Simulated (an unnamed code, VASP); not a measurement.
# Al2O3: VASP beside the unnamed code, part 3 of 3

One calculation is typed for both programs; each brings its own data sets. How far apart do they land? Of the first pair: The two relaxations start from unlike cells of this crystal (the structure described is the unnamed code's start), so only their ends are compared.

VASP 6.6.1 and the unnamed code.

So far: VASP: relaxation of cell and atoms, PBEsol, pair 1; the unnamed code: relaxation of cell and atoms, PBEsol, pair 1; Comparison; VASP: relaxation of cell and atoms, PBEsol, pair 2; the unnamed code: relaxation of cell and atoms, PBEsol, pair 2; Side by side.

### 8. VASP: zone-centre phonons, PBEsol

Level of this step: PBEsol; plane waves and PAW (Al, O) (VASP).

Second derivatives magnify differences that forces hide, and they need a tight electronic threshold.

INCAR

```
SYSTEM = Al2O3
PREC = Accurate
ENCUT = 600
EDIFF = 1E-08
NELM = 120
ISMEAR = 0
SIGMA = 0.01
LREAL = .FALSE.
ALGO = Normal
GGA = PS
NBANDS = 18
LORBIT = 11
LWAVE = .FALSE.
LCHARG = .FALSE.
ISIF = 2
IBRION = 8
LEPSILON = .TRUE.
LASPH = .TRUE.
GGA_COMPAT = .FALSE.
EFERMI = MIDGAP
KPAR = 2
```

POSCAR

```
Al2O3
1.0
    2.8623583677      0.0000000000      0.0000000000
   -1.4311791839      2.4788750612      0.0000000000
    0.0000000000      0.0000000000      8.4315951076
Al O
2 3
Direct
    0.0000000000      0.0000000000      0.1644050401
    0.0000000000      0.0000000000      0.8355949599
    0.3333333333      0.6666666667      0.2449133758
    0.6666666667      0.3333333333      0.0000000000
    0.3333333333      0.6666666667      0.7550866242
```

KPOINTS

```
Automatic mesh
0
Gamma
9 9 4
0 0 0
```

PAW data sets: Al and O (PBE family, release 64).

Run with:

```bash
> mpirun -np 2 vasp_std
```

Numbers of over 12 decimals in the logs are rounded to 6 here.

Log:

```text
[... set-up lines as in an earlier step ...]
 entering main loop
       N       E                     dE             d eps       ncg     rms          rms(c)
DAV:   1     0.131137109638E+03    0.13114E+03   -0.13593E+04  1296   0.135E+03
DAV:   2    -0.337755661630E+02   -0.16491E+03   -0.16059E+03  1580   0.283E+02
DAV:   3    -0.421746061595E+02   -0.83990E+01   -0.83761E+01  1714   0.683E+01
DAV:   4    -0.422533888076E+02   -0.78783E-01   -0.78755E-01  1754   0.709E+00
[...]
DAV:  16    -0.381501189679E+02   -0.16112E-06   -0.49577E-07  1460   0.629E-03    0.102E-03
DAV:  17    -0.381501189536E+02    0.14254E-07   -0.80004E-08  1718   0.259E-03    0.325E-04
DAV:  18    -0.381501189569E+02   -0.32858E-08   -0.17781E-08  1236   0.115E-03
   1 F= -.38150119E+02 E0= -.38150119E+02  d E =0.000000E+00
 Linear response reoptimize wavefunctions to high precision
DAV:   1    -0.381501189482E+02    0.86927E-08   -0.11839E-09  1396   0.280E-04
DAV:   2    -0.381501189483E+02   -0.49795E-10   -0.11940E-10   902   0.779E-05
 Linear response G [H, r] |phi>, progress :
  Direction:   1
[...]
RMM:  11    -0.354553364633E+00   -0.58726E-08    0.68529E-08  8262   0.859E-05    0.658E-07
 first order change of Fermi-energy  -0.11232E-03
 force on displaced ion       4 direction 1 :  -3.392   0.001   0.000
 Born effective charge ion    4 direction 1 :  -2.230  -0.000   0.000
 Linear response progress:
  Degree of freedom:   6/  6
       N       E                     dE             d eps       ncg     rms          rms(c)
RMM:   1    -0.395245036765E+00   -0.39525E+00    0.42078E-01  2964   0.375E+00
RMM:   2    -0.394098663894E+00    0.11464E-02   -0.41894E-03  2610   0.392E-01    0.144E-01
RMM:   3    -0.394213593917E+00   -0.11493E-03   -0.14202E-03  2649   0.213E-01    0.629E-02
RMM:   4    -0.394992725260E+00   -0.77913E-03   -0.89765E-04  2614   0.150E-01    0.189E-02
[...]
RMM:  12    -0.394689385944E+00   -0.30312E-07   -0.16197E-07  2934   0.985E-05    0.497E-06
RMM:  13    -0.394689407921E+00   -0.21977E-07    0.61288E-08  2967   0.842E-05    0.114E-06
RMM:  14    -0.394689412543E+00   -0.46227E-08    0.57886E-08  2788   0.800E-05    0.250E-07
 first order change of Fermi-energy  -0.28668E-04
 force on displaced ion       4 direction 3 :   0.000  -0.000 -17.248
 Born effective charge ion    4 direction 3 :   0.000  -0.000  -1.339
 Born effective charges drift removed
 Linear response finished
```

OUTCAR, selected parts (step 8):

```text
  Total        0.0695913      0.0695913     -0.1127518     -0.0000000     -0.0000000     -0.0000000
  in kB        1.8637043      1.8637043     -3.0195751     -0.0000000     -0.0000000     -0.0000000
  external PRESSURE =       0.2359445 kB  Pullay stress =       0.0000000 kB

 MACROSCOPIC STATIC DIELECTRIC TENSOR IONIC CONTRIBUTION
 ------------------------------------------------------
           7.999148    -0.000000     0.000000
          -0.000000     7.999148    -0.000000
           0.000000    -0.000000     0.994533
 ------------------------------------------------------

[... 1 part as in an earlier step ...]
```

### 9. The unnamed code: zone-centre phonons, PBEsol

The same cell, functional and mesh now go to the unnamed code.

The cell is taken from a series of runs on this material, whose earlier steps may have relaxed, scaled, displaced or heated it; both programs get it as it stands.

input.yaml

```yaml
crystal:
  lattice:
    - [2.8623583677, 0.0, 0.0]
    - [-1.4311791839, 2.4788750612, 0.0]
    - [0.0, 0.0, 8.4315951076]
  atoms:
    - { symbol: Al, position: [0.0, 0.0, 0.1644050401] }
    - { symbol: Al, position: [0.0, 0.0, 0.8355949599] }
    - { symbol: O, position: [0.3333333333, 0.6666666667, 0.2449133758] }
    - { symbol: O, position: [0.6666666667, 0.3333333333, 0.0] }
    - { symbol: O, position: [0.3333333333, 0.6666666667, 0.7550866242] }
kpoints:
  mp_grid: { grid: [9, 9, 4] }
hamiltonian:
  xc: pbesol
  pseudopotentials: { kind: paw, paw: { folder: soft_1 }, xc_functional: pbe }
scf:
  occupations: { method: fixed }
output:
  eigenvalues: true
basis:
  ecutwfc: 600.0
phonons:
  method: dfpt
  dielectric: true
  rigid_motions: translations
```

Run with:

```bash
> dft run input.yaml --threads 4 --pin off --max-ram 16384MiB --backend cpu --events-out ev --progress --plain --runs-dir out
```

Log:

```text
[...]
Crystal: 5 atoms, lattice volume = 59.826 Å³
Basis set: ecut = 600 eV, 1989 PW (Γ), exchange–correlation on 48×48×144 points (8 copies of the dense FFT grid, shifted against one another)
Bands: 17, of which v1, the nominal top of the filled ones, is band 12 counted from 1 (11 counted from 0)
Symmetry: 12 space group operations
k-points: 95 of 324 (irreducible under 2 space group operations, time reversal used)
[...]
ω (cm⁻¹)  modes    IR ((D/Å)²/amu)
[...]
optical modes at Γ + LO–TO along q̂ = [0.0000, 1.0000, 0.0000]:
      ω (cm⁻¹)  modes    IR ((D/Å)²/amu)
[...]
optical modes at Γ + LO–TO along q̂ = [0.0000, 0.0000, 1.0000]:
      ω (cm⁻¹)  modes    IR ((D/Å)²/amu)
[...]
688.04      2             0.0000
        689.37      2            43.4329
        728.15      1             0.0000
        733.83      1            10.2237
[key lines of the parts left out:]
SCF converged after 11 iterations
Free energy (F): -2738.291415 eV
Fermi energy:    3.018656 eV
```

It took 49 s on 4 threads of Arm Neoverse V1, shared host; peak memory 0.9 GiB.

### 10. Comparison

What differs besides the data sets and the points named for the pairs above, as far as they apply: fixed occupations in the unnamed code, narrow Gaussian smearing in VASP; VASP's response is taken on the typed mesh, the unnamed code refines its own for the field response alone. Total energies have different zeros and are not compared.

The two programs side by side:

```csv
quantity,unnamed code,VASP,difference
ε∞ xx,2.87,2.86,+0.42 %
ε∞ yy,2.87,2.86,+0.42 %
ε∞ zz,2.15,2.15,+0.18 %
Born charge of Al1 (mean of the diagonal) (e),2.58,2.56,+0.02
Born charge of O3 (mean of the diagonal) (e),-1.61,-1.59,-0.01
optical mode 1 to 2 (cm⁻¹),15.1,15.1,0.0
optical mode 3 to 4 (cm⁻¹),252.0,253.3,-0.51 %
optical mode 5 (cm⁻¹),314.6,314.8,-0.08 %
optical mode 6 (cm⁻¹),587.8,588.5,-0.11 %
optical mode 7 (cm⁻¹),609.4,608.5,+0.15 %
optical mode 8 to 9 (cm⁻¹),688.0,693.4,-0.77 %
optical mode 10 to 11 (cm⁻¹),689.4,694.7,-0.76 %
optical mode 12 (cm⁻¹),728.1,727.9,+0.03 %
```

Modes are paired by rising frequency, not by their patterns, so a pair may set unlike modes beside each other; they are those without the splitting of longitudinal modes.

### 11. Outcome

```
difference in edge c after relaxation, in the typed setting (relaxation of cell and atoms, PBEsol, pair 1)           : 11 %
difference in edge c after relaxation, in the typed setting (relaxation of cell and atoms, PBEsol, pair 2)           : 10 %
r.m.s. difference of the optical zone-centre modes, each program's sorted by frequency (zone-centre phonons, PBEsol) : 3.1 cm⁻¹
difference in optical mode 8 to 9 (zone-centre phonons, PBEsol)                                                      : -0.8 %
```

What this shows: The difference in edge c after relaxation, in the typed setting is 11 % (relaxation of cell and atoms, PBEsol, pair 1), beyond the 1.2 % picked in this series as the mark of a large difference, as far as the stopping tolerances let one tell. The two walks of the relaxation of cell and atoms, PBEsol, pair 1 pair probably ended in different structures or states, so their differences don't measure the programs' agreement. What causes the difference of the relaxation of cell and atoms, PBEsol, pair 1 pair stays open here. The two walks of the relaxation of cell and atoms, PBEsol, pair 2 pair probably ended in different structures or states, so their differences don't measure the programs' agreement. What causes the difference of the relaxation of cell and atoms, PBEsol, pair 2 pair stays open here. Among the rows given in per cent, the largest difference of the zone-centre phonons, PBEsol pair is in optical mode 8 to 9, -0.8 %. How closely two codes agree says nothing of how well the functional describes the real material.

[Lines on the potential files, build, host, timing and source positions are cut from VASP's logs without a mark.]

[Logs are printed without paths, hosts, clocks, repeated set-up lines and the standing remarks that a program may print on its own settings, such as how far it seeks lower states.]

[Hosts, paths, dates, database ids (printed as entryN), source tags and the programs' standing remarks are cut or masked in the printed files.]

[VASP runs that did not converge can be left out without a line of their own.]
